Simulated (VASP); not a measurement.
# Gap, carriers and strain in RuSe2, part 2 of 7

The runs below take RuSe2 at its given cell and follow the band edges through several levels. The start is a cell from a database of measured crystal structures.

VASP 6.6.1, plane waves and PAW; the level of theory is named at each step.

Still holding for the runs below: This run has no spin polarisation, although Ru can carry a moment.

So far: The starting structure; Relaxation of the atoms.

## Step 3: Bands on a dense mesh

Level of this step: PBEsol, no spin polarisation; plane waves and PAW (Ru_pv, Se) (VASP).

A dense even mesh and a path are solved together, since either alone can miss a band edge.

INCAR

```
SYSTEM = RuSe2
PREC = Accurate
ENCUT = 400
EDIFF = 1E-06
NELM = 100
ISMEAR = 0
SIGMA = 0.02
LREAL = .FALSE.
ALGO = Normal
GGA = PS
NBANDS = 80
LORBIT = 11
LWAVE = .FALSE.
LCHARG = .FALSE.
KPAR = 8
ISIF = 2
```

POSCAR

```
RuSe2
1.0
    5.9336000000      0.0000000000      0.0000000000
    0.0000000000      5.9336000000      0.0000000000
    0.0000000000      0.0000000000      5.9336000000
Ru Se
4 8
Direct
    0.0000000000      0.0000000000      0.0000000000
    0.5000000000      0.0000000000      0.5000000000
    0.5000000000      0.5000000000      0.0000000000
    0.0000000000      0.5000000000      0.5000000000
    0.3786884965      0.3786884965      0.3786884965
    0.1213115035      0.6213115035      0.8786884965
    0.8786884965      0.1213115035      0.6213115035
    0.6213115035      0.8786884965      0.1213115035
    0.6213115035      0.6213115035      0.6213115035
    0.8786884965      0.3786884965      0.1213115035
    0.1213115035      0.8786884965      0.3786884965
    0.3786884965      0.1213115035      0.8786884965
```

KPOINTS

```
Automatic mesh
0
Gamma
8 8 8
0 0 0
```

KPOINTS_OPT

```
Line mode
24
Line-mode
Reciprocal
  0.00000000   0.00000000   0.00000000 GAMMA
  0.00000000   0.50000000   0.00000000 X

  0.00000000   0.50000000   0.00000000 X
  0.50000000   0.50000000   0.00000000 M

  0.50000000   0.50000000   0.00000000 M
  0.00000000   0.00000000   0.00000000 GAMMA

  0.00000000   0.00000000   0.00000000 GAMMA
  0.50000000   0.50000000   0.50000000 R

  0.50000000   0.50000000   0.50000000 R
  0.00000000   0.50000000   0.00000000 X

  0.50000000   0.50000000   0.00000000 M
  0.50000000   0.50000000   0.50000000 R
```

PAW data sets: Ru_pv and Se (PBE family, release 64).

Started as:

```
> mpirun -np 8 vasp_std
```

The program printed:

```text
[banner, memory and clock lines left out]
running    8 mpi-ranks, on    1 nodes
 distrk:  each k-point on    1 cores,    8 groups
 distr:  one band on    1 cores,    1 groups

 POSCAR found type information on POSCAR RuSe
 POSCAR found :  2 types and      12 ions
 [... a notice as in an earlier step ...]

 [... a notice as in an earlier step ...]

 LDA part: xc-table for (Slater+PW92), standard interpolation
 POSCAR, INCAR and KPOINTS ok, starting setup
 FFT: planning ... GRIDC
 FFT: planning ... GRID_SOFT
 FFT: planning ... GRID
 WAVECAR not read
 entering main loop
       N       E                     dE             d eps       ncg     rms          rms(c)
DAV:   1     0.799329670642E+03    0.79933E+03   -0.46572E+04  8048   0.101E+03
DAV:   2    -0.286302281298E+02   -0.82796E+03   -0.78546E+03  8160   0.304E+02
DAV:   3    -0.781688598033E+02   -0.49539E+02   -0.48498E+02  8448   0.706E+01
DAV:   4    -0.789574390770E+02   -0.78858E+00   -0.78709E+00  8232   0.859E+00
DAV:   5    -0.789758376193E+02   -0.18399E-01   -0.18396E-01 10248   0.119E+00    0.264E+01
DAV:   6    -0.779178448653E+02    0.10580E+01   -0.42953E+00  8128   0.112E+01    0.103E+01
DAV:   7    -0.775891302266E+02    0.32871E+00   -0.17928E+00  7728   0.799E+00    0.918E+00
DAV:   8    -0.772881818378E+02    0.30095E+00   -0.75725E-01  7840   0.465E+00    0.572E-01
DAV:   9    -0.772888110150E+02   -0.62918E-03   -0.31087E-02  8616   0.533E-01    0.321E-01
DAV:  10    -0.772883555715E+02    0.45544E-03   -0.32348E-03  8256   0.251E-01    0.979E-02
DAV:  11    -0.772883606231E+02   -0.50515E-05   -0.26970E-04  8360   0.729E-02    0.375E-02
DAV:  12    -0.772883606003E+02    0.22737E-07   -0.44733E-05  8416   0.299E-02    0.130E-02
DAV:  13    -0.772883589527E+02    0.16476E-05   -0.10537E-05  8768   0.141E-02    0.606E-03
DAV:  14    -0.772883586642E+02    0.28855E-06   -0.78893E-07  4784   0.364E-03
   1 F= -.77288359E+02 E0= -.77288359E+02  d E =-.717663E-11
 Start KPOINTS_OPT (optional k-point list driver)
k-point batch [1-45\144]
       N       E                     dE             ncg
DAV:   1     0.100611357429E+05   -0.43741E+05     8056
DAV:   2    -0.271353379457E+05   -0.37196E+05     8224
DAV:   3    -0.292732839909E+05   -0.21379E+04     8448
DAV:   4    -0.293076544222E+05   -0.34370E+02     8384
DAV:   5    -0.293087233880E+05   -0.10690E+01    10520
DAV:   6    -0.293087381389E+05   -0.14751E-01     8792
DAV:   7    -0.293087383623E+05   -0.22340E-03    10792
DAV:   8    -0.293087383643E+05   -0.20453E-05     6224
DAV:   9    -0.293087383645E+05   -0.20996E-06     5528
[...]
k-point batch [136-144\144]
       N       E                     dE             ncg
DAV:   1     0.734960090414E+05   -0.18960E+05     1640
DAV:   2     0.660693810908E+05   -0.74266E+04     1624
DAV:   3     0.656168093149E+05   -0.45257E+03     1712
DAV:   4     0.656095344588E+05   -0.72749E+01     1760
DAV:   5     0.656093397041E+05   -0.19475E+00     2064
DAV:   6     0.656093378919E+05   -0.18122E-02     1800
DAV:   7     0.656093378672E+05   -0.24608E-04     2048
DAV:   8     0.656093378670E+05   -0.19741E-06     1336
```

Run time: 4.5 min. Hardware: 8 MPI ranks of Intel Xeon Platinum 8488C (Sapphire Rapids), shared host; peak memory 6 GiB.

From OUTCAR (step 3):

```text
 Found     45 irreducible k-points:

   k-points           NKPTS =     45   k-points in BZ     NKDIM =     45   number of bands    NBANDS=     80

   NELECT =     104.0000    total number of electrons

 E-fermi :   7.2649

 k-point     1 :       0.0000    0.0000    0.0000
  band No.  band energies     occupation
    ...
     48       6.4572      2.00000
     49       6.8030      2.00000
     50       6.8030      2.00000
     51       6.8030      2.00000
     52       6.8065      2.00000
     53       7.3459      0.00000
     54       9.0316      0.00000
     55       9.0316      0.00000
     56       9.0316      0.00000
     57       9.5705      0.00000
    ...

 k-point     2 :       0.1250    0.0000    0.0000
  band No.  band energies     occupation
    ...
     48       6.4754      2.00000
     49       6.7472      2.00000
     50       6.8000      2.00000
     51       6.8501      2.00000
     52       6.8637      2.00000
     53       7.5584      0.00000
     54       8.9567      0.00000
     55       9.0140      0.00000
     56       9.0614      0.00000
     57       9.4405      0.00000
    ...

  Total       -1.7749601     -1.7749601     -1.7749601      0.0000000      0.0000000     -0.0000000
  in kB      -13.6127036    -13.6127036    -13.6127036      0.0000000      0.0000000     -0.0000000
  external PRESSURE =     -13.6127036 kB  Pullay stress =       0.0000000 kB

 POSITION                                       TOTAL-FORCE (eV/Angst)
 -----------------------------------------------------------------------------------
      0.00000      0.00000      0.00000         0.000000      0.000000      0.000000
      2.96680      0.00000      2.96680         0.000000      0.000000      0.000000
      2.96680      2.96680      0.00000         0.000000      0.000000      0.000000
      0.00000      2.96680      2.96680         0.000000      0.000000      0.000000
      2.24699      2.24699      2.24699        -0.000549     -0.000549     -0.000549
      0.71981      3.68661      5.21379         0.000549      0.000549     -0.000549
      5.21379      0.71981      3.68661        -0.000549      0.000549      0.000549
      3.68661      5.21379      0.71981         0.000549     -0.000549      0.000549
      3.68661      3.68661      3.68661         0.000549      0.000549      0.000549
      5.21379      2.24699      0.71981        -0.000549     -0.000549      0.000549
      0.71981      5.21379      2.24699         0.000549     -0.000549     -0.000549
      2.24699      0.71981      5.21379        -0.000549      0.000549     -0.000549
 -----------------------------------------------------------------------------------
    total drift:                                0.000000      0.000000     -0.000000

  FREE ENERGIE OF THE ION-ELECTRON SYSTEM (eV)
  ---------------------------------------------------
  free  energy   TOTEN  =       -77.2883586642 eV

  energy  without entropy=      -77.2883586642  energy(sigma->0) =      -77.28835866

 total charge
# of ion       s       p       d       tot
------------------------------------------
    1        0.315   6.278   6.140  12.733
    2        0.315   6.278   6.140  12.733
    3        0.315   6.278   6.140  12.733
    4        0.315   6.278   6.140  12.733
    5        1.462   2.263   0.104   3.829
    6        1.462   2.263   0.104   3.829
    7        1.462   2.263   0.104   3.829
    8        1.462   2.263   0.104   3.829
    9        1.462   2.263   0.104   3.829
   10        1.462   2.263   0.104   3.829
   11        1.462   2.263   0.104   3.829
   12        1.462   2.263   0.104   3.829
--------------------------------------------------
tot         12.956  43.215  25.392  81.563

[... 6 parts as in an earlier step ...]

[... 7 further parts left out ...]
```

Numbers from this step:

| Property | Result |
| --- | --- |
| SCF cycles | 14 |
| bands | 80 |
| irreducible k-points | 45 |
| free energy (TOTEN) | -77.2884 eV |
| pressure | -1.361 GPa |
| least gap on mesh and path | 0.1567 eV |
| least direct gap on mesh and path | 0.5393 eV |
| valence top at k | 0, 0.4130, 0 |

Electronic bands along the path, in eV, zero at the valence-band top; v1 is the highest filled band, c1 the lowest empty one:

```tsv
point	v4	v3	v2	v1	c1	c2	c3	c4
Γ	-0.39	-0.39	-0.39	-0.38	0.16	1.84	1.84	1.84
0.48 of the way	-0.51	-0.35	-0.24	-0.15	0.80	1.63	1.88	1.99
X	-0.23	-0.23	-0.04	-0.04	1.68	1.68	1.77	1.77
0.52 of the way	-0.19	-0.19	-0.15	-0.15	1.63	1.63	1.80	1.80
M	-0.18	-0.18	-0.18	-0.18	1.92	1.92	1.92	1.92
0.48 of the way	-0.31	-0.27	-0.20	-0.18	1.16	1.63	1.93	1.99
Γ	-0.39	-0.39	-0.39	-0.38	0.16	1.84	1.84	1.84
0.52 of the way	-0.46	-0.24	-0.24	-0.20	1.39	1.81	2.12	2.12
R	-0.75	-0.75	-0.75	-0.75	1.59	1.59	1.59	1.59
0.52 of the way	-0.40	-0.40	-0.11	-0.11	1.66	1.66	2.32	2.32
X	-0.23	-0.23	-0.04	-0.04	1.68	1.68	1.77	1.77
jump to M	-0.18	-0.18	-0.18	-0.18	1.92	1.92	1.92	1.92
0.48 of the way	-0.42	-0.42	-0.42	-0.42	1.90	1.90	1.90	1.90
R	-0.75	-0.75	-0.75	-0.75	1.59	1.59	1.59	1.59
```

Of the projections kept (Ru, Se), the largest for each band there; the rest of the weight can lie on other orbitals:

```tsv
point	v4	v3	v2	v1	c1	c2	c3	c4
Γ	Ru 0.89	Ru 0.89	Ru 0.89	Ru 0.98	Se 1.00	Ru 0.82	Ru 0.82	Ru 0.82
X	Ru 0.79	Ru 0.79	Ru 0.86	Ru 0.86	Ru 0.51	Ru 0.51	Se 0.56	Se 0.56
M	Ru 0.71	Ru 0.71	Ru 0.70	Ru 0.71	Ru 0.53	Ru 0.53	Ru 0.53	Ru 0.53
Γ	Ru 0.89	Ru 0.89	Ru 0.89	Ru 0.98	Se 1.00	Ru 0.82	Ru 0.82	Ru 0.82
R	Ru 0.97	Ru 0.97	Ru 0.97	Ru 0.97	Ru 0.83	Ru 0.83	Ru 0.83	Ru 0.83
X	Ru 0.79	Ru 0.79	Ru 0.86	Ru 0.86	Ru 0.51	Ru 0.51	Se 0.56	Se 0.56
```

The path shows an indirect gap of 0.16 eV (valence top between Γ and X, conduction bottom at Γ). The least direct gap is 0.54 eV.

## Step 4: Effective masses

Masses follow from the curvature at each edge; two step lengths test the parabola and the numerical noise.

INCAR

```
SYSTEM = RuSe2
PREC = Accurate
ENCUT = 400
EDIFF = 1E-08
NELM = 100
ISMEAR = 0
SIGMA = 0.02
LREAL = .FALSE.
ALGO = Normal
GGA = PS
NBANDS = 64
LORBIT = 11
LWAVE = .FALSE.
LCHARG = .FALSE.
KPAR = 8
```

POSCAR is that of step 3.

KPOINTS

```
Automatic mesh
0
Gamma
6 6 6
0 0 0
```

KPOINTS_OPT

```
points round the band edges
26
Reciprocal
  0.0000000000   0.4130434800   0.0000000000 1
  0.0000000000   0.0000000000   0.0000000000 1
 -0.0075548942   0.4130434800   0.0000000000 1
  0.0075548942   0.4130434800   0.0000000000 1
  0.0000000000   0.4054885858   0.0000000000 1
  0.0000000000   0.4205983742   0.0000000000 1
  0.0000000000   0.4130434800  -0.0075548942 1
  0.0000000000   0.4130434800   0.0075548942 1
 -0.0283308531   0.4130434800   0.0000000000 1
  0.0283308531   0.4130434800   0.0000000000 1
  0.0000000000   0.3847126269   0.0000000000 1
  0.0000000000   0.4413743331   0.0000000000 1
  0.0000000000   0.4130434800  -0.0283308531 1
  0.0000000000   0.4130434800   0.0283308531 1
 -0.0075548942   0.0000000000   0.0000000000 1
  0.0075548942   0.0000000000   0.0000000000 1
  0.0000000000  -0.0075548942   0.0000000000 1
  0.0000000000   0.0075548942   0.0000000000 1
  0.0000000000   0.0000000000  -0.0075548942 1
  0.0000000000   0.0000000000   0.0075548942 1
 -0.0283308531   0.0000000000   0.0000000000 1
  0.0283308531   0.0000000000   0.0000000000 1
  0.0000000000  -0.0283308531   0.0000000000 1
  0.0000000000   0.0283308531   0.0000000000 1
  0.0000000000   0.0000000000  -0.0283308531 1
  0.0000000000   0.0000000000   0.0283308531 1
```

Started as:

```
> mpirun -np 8 vasp_std
```

The program printed:

```text
[... set-up lines as in an earlier step ...]
 entering main loop
       N       E                     dE             d eps       ncg     rms          rms(c)
DAV:   1     0.807509006552E+03    0.80751E+03   -0.48137E+04  3568   0.126E+03
DAV:   2    -0.191176477473E+02   -0.82663E+03   -0.79897E+03  3496   0.353E+02
DAV:   3    -0.773459488598E+02   -0.58228E+02   -0.56490E+02  3688   0.832E+01
DAV:   4    -0.789477300396E+02   -0.16018E+01   -0.15940E+01  3392   0.135E+01
DAV:   5    -0.789753540567E+02   -0.27624E-01   -0.27618E-01  3960   0.176E+00    0.264E+01
DAV:   6    -0.779155997070E+02    0.10598E+01   -0.63765E+00  3216   0.139E+01    0.102E+01
DAV:   7    -0.775761171154E+02    0.33948E+00   -0.30453E+00  3216   0.991E+00    0.919E+00
DAV:   8    -0.772883799319E+02    0.28774E+00   -0.97264E-01  3160   0.563E+00    0.612E-01
DAV:   9    -0.772890480037E+02   -0.66807E-03   -0.46312E-02  3448   0.760E-01    0.358E-01
DAV:  10    -0.772883286771E+02    0.71933E-03   -0.63724E-03  3256   0.413E-01    0.995E-02
DAV:  11    -0.772882921808E+02    0.36496E-04   -0.49800E-04  3320   0.120E-01    0.358E-02
DAV:  12    -0.772882900569E+02    0.21240E-05   -0.52625E-05  3288   0.361E-02    0.118E-02
DAV:  13    -0.772882891554E+02    0.90151E-06   -0.79299E-06  3472   0.119E-02    0.580E-03
DAV:  14    -0.772882888575E+02    0.29785E-06   -0.91615E-07  3408   0.455E-03    0.164E-03
DAV:  15    -0.772882887740E+02    0.83568E-07   -0.13057E-07  3264   0.119E-03    0.575E-04
DAV:  16    -0.772882888105E+02   -0.36525E-07   -0.85751E-09  1536   0.362E-04    0.253E-04
DAV:  17    -0.772882888312E+02   -0.20751E-07   -0.46820E-09  1536   0.227E-04    0.113E-04
DAV:  18    -0.772882888292E+02    0.20609E-08   -0.80011E-10  1536   0.107E-04
   1 F= -.77288289E+02 E0= -.77288289E+02  d E =-.366985E-11
 Start KPOINTS_OPT (optional k-point list driver)
k-point batch [1-24\26]
       N       E                     dE             ncg
DAV:   1     0.549904065194E+04   -0.15436E+05     3608
DAV:   2    -0.143701775989E+05   -0.19869E+05     3576
DAV:   3    -0.156254814346E+05   -0.12553E+04     3640
DAV:   4    -0.156564375121E+05   -0.30956E+02     3440
DAV:   5    -0.156571607622E+05   -0.72325E+00     4288
DAV:   6    -0.156571694902E+05   -0.87279E-02     3552
DAV:   7    -0.156571698314E+05   -0.34128E-03     4360
DAV:   8    -0.156571698348E+05   -0.33816E-05     3480
DAV:   9    -0.156571698349E+05   -0.11728E-06     2632
DAV:  10    -0.156571698349E+05   -0.58208E-08     2192
k-point batch [25-26\26]
       N       E                     dE             ncg
DAV:   1     0.190655085327E+05   -0.37899E+02      296
DAV:   2     0.174181143605E+05   -0.16474E+04      288
DAV:   3     0.173253968052E+05   -0.92718E+02      296
DAV:   4     0.173234911981E+05   -0.19056E+01      272
DAV:   5     0.173234341488E+05   -0.57049E-01      368
DAV:   6     0.173234333949E+05   -0.75391E-03      288
DAV:   7     0.173234333838E+05   -0.11090E-04      368
DAV:   8     0.173234333836E+05   -0.16409E-06      288
DAV:   9     0.173234333836E+05   -0.40309E-08      216
```

Run time: 1.9 min. Hardware: 8 MPI ranks; peak memory 3.6 GiB; 14 min of CPU time.

From OUTCAR (step 4):

```text
 Found     24 irreducible k-points:

   NELECT =     104.0000    total number of electrons

 E-fermi :   7.2647

 k-point     1 :       0.0000    0.0000    0.0000
  band No.  band energies     occupation
    ...
     48       6.4572      2.00000
     49       6.8030      2.00000
     50       6.8030      2.00000
     51       6.8030      2.00000
     52       6.8065      2.00000
     53       7.3458      0.00000
     54       9.0316      0.00000
     55       9.0316      0.00000
     56       9.0316      0.00000
     57       9.5705      0.00000
    ...

 k-point     2 :       0.1667    0.0000    0.0000
  band No.  band energies     occupation
    ...
     48       6.4877      2.00000
     49       6.7165      2.00000
     50       6.8062      2.00000
     51       6.8826      2.00000
     52       6.9191      2.00000
     53       7.6996      0.00000
     54       8.9095      0.00000
     55       9.0176      0.00000
     56       9.0896      0.00000
     57       9.3737      0.00000
    ...

  Total       -1.7781113     -1.7781113     -1.7781113      0.0000000      0.0000000     -0.0000000
  in kB      -13.6368707    -13.6368707    -13.6368707      0.0000000      0.0000000     -0.0000000
  external PRESSURE =     -13.6368707 kB  Pullay stress =       0.0000000 kB

 POSITION                                       TOTAL-FORCE (eV/Angst)
 -----------------------------------------------------------------------------------
      0.00000      0.00000      0.00000        -0.000000      0.000000      0.000000
      2.96680      0.00000      2.96680        -0.000000      0.000000      0.000000
      2.96680      2.96680      0.00000        -0.000000      0.000000      0.000000
      0.00000      2.96680      2.96680        -0.000000      0.000000      0.000000
      2.24699      2.24699      2.24699        -0.000575     -0.000575     -0.000575
      0.71981      3.68661      5.21379         0.000575      0.000575     -0.000575
      5.21379      0.71981      3.68661        -0.000575      0.000575      0.000575
      3.68661      5.21379      0.71981         0.000575     -0.000575      0.000575
      3.68661      3.68661      3.68661         0.000575      0.000575      0.000575
      5.21379      2.24699      0.71981        -0.000575     -0.000575      0.000575
      0.71981      5.21379      2.24699         0.000575     -0.000575     -0.000575
      2.24699      0.71981      5.21379        -0.000575      0.000575     -0.000575
 -----------------------------------------------------------------------------------
    total drift:                                0.000000      0.000000     -0.000000

  FREE ENERGIE OF THE ION-ELECTRON SYSTEM (eV)
  ---------------------------------------------------
  free  energy   TOTEN  =       -77.2882888292 eV

  energy  without entropy=      -77.2882888292  energy(sigma->0) =      -77.28828883

 total charge
# of ion       s       p       d       tot
------------------------------------------
    1        0.315   6.278   6.140  12.732
    2        0.315   6.278   6.140  12.732
    3        0.315   6.278   6.140  12.732
    4        0.315   6.278   6.140  12.732
    5        1.462   2.263   0.104   3.829
    6        1.462   2.263   0.104   3.829
    7        1.462   2.263   0.104   3.829
    8        1.462   2.263   0.104   3.829
    9        1.462   2.263   0.104   3.829
   10        1.462   2.263   0.104   3.829
   11        1.462   2.263   0.104   3.829
   12        1.462   2.263   0.104   3.829
--------------------------------------------------
tot         12.956  43.215  25.391  81.563

[... 9 parts as in an earlier step ...]

[... 5 further parts left out ...]
```

This step gave:

| Property | Result |
| --- | --- |
| SCF cycles | 18 |
| bands | 64 |
| irreducible k-points | 24 |
| free energy (TOTEN) | -77.2883 eV |
| pressure | -1.364 GPa |

Central differences; holes have negative curvature. Effective masses along the Cartesian axes:

```tsv
edge	band from the gap	direction	step (Å⁻¹)	mass (electron masses)
VBM	-1	x	0.008	-1.709
VBM	-1	y	0.008	-0.8401
VBM	-1	z	0.008	-0.8623
VBM	-1	x	0.03	-1.696
VBM	-1	y	0.03	-0.8368
VBM	-1	z	0.03	-0.8695
CBM	1	x	0.008	0.2821
CBM	1	y	0.008	0.2821
CBM	1	z	0.008	0.2821
CBM	1	x	0.03	0.2839
CBM	1	y	0.03	0.2839
CBM	1	z	0.03	0.2839
```

The run ends at a pressure of -1.36 GPa, with forces up to 1.0e-3 eV/Å.

(Continued in part 3 of 7.)

[Lines on the potential files, build, host, timing and source positions are cut from VASP's logs without a mark.]

[Logs are printed without paths, hosts, clocks, repeated set-up lines and the standing remarks that a program may print on its own settings, such as how far it seeks lower states.]

[Hosts, paths, dates, database ids (printed as entryN), source tags and the programs' standing remarks are cut or masked in the printed files.]

[In band tables of VASP the shares of atoms and orbitals are scaled to a sum of 1 inside the atoms' spheres.]
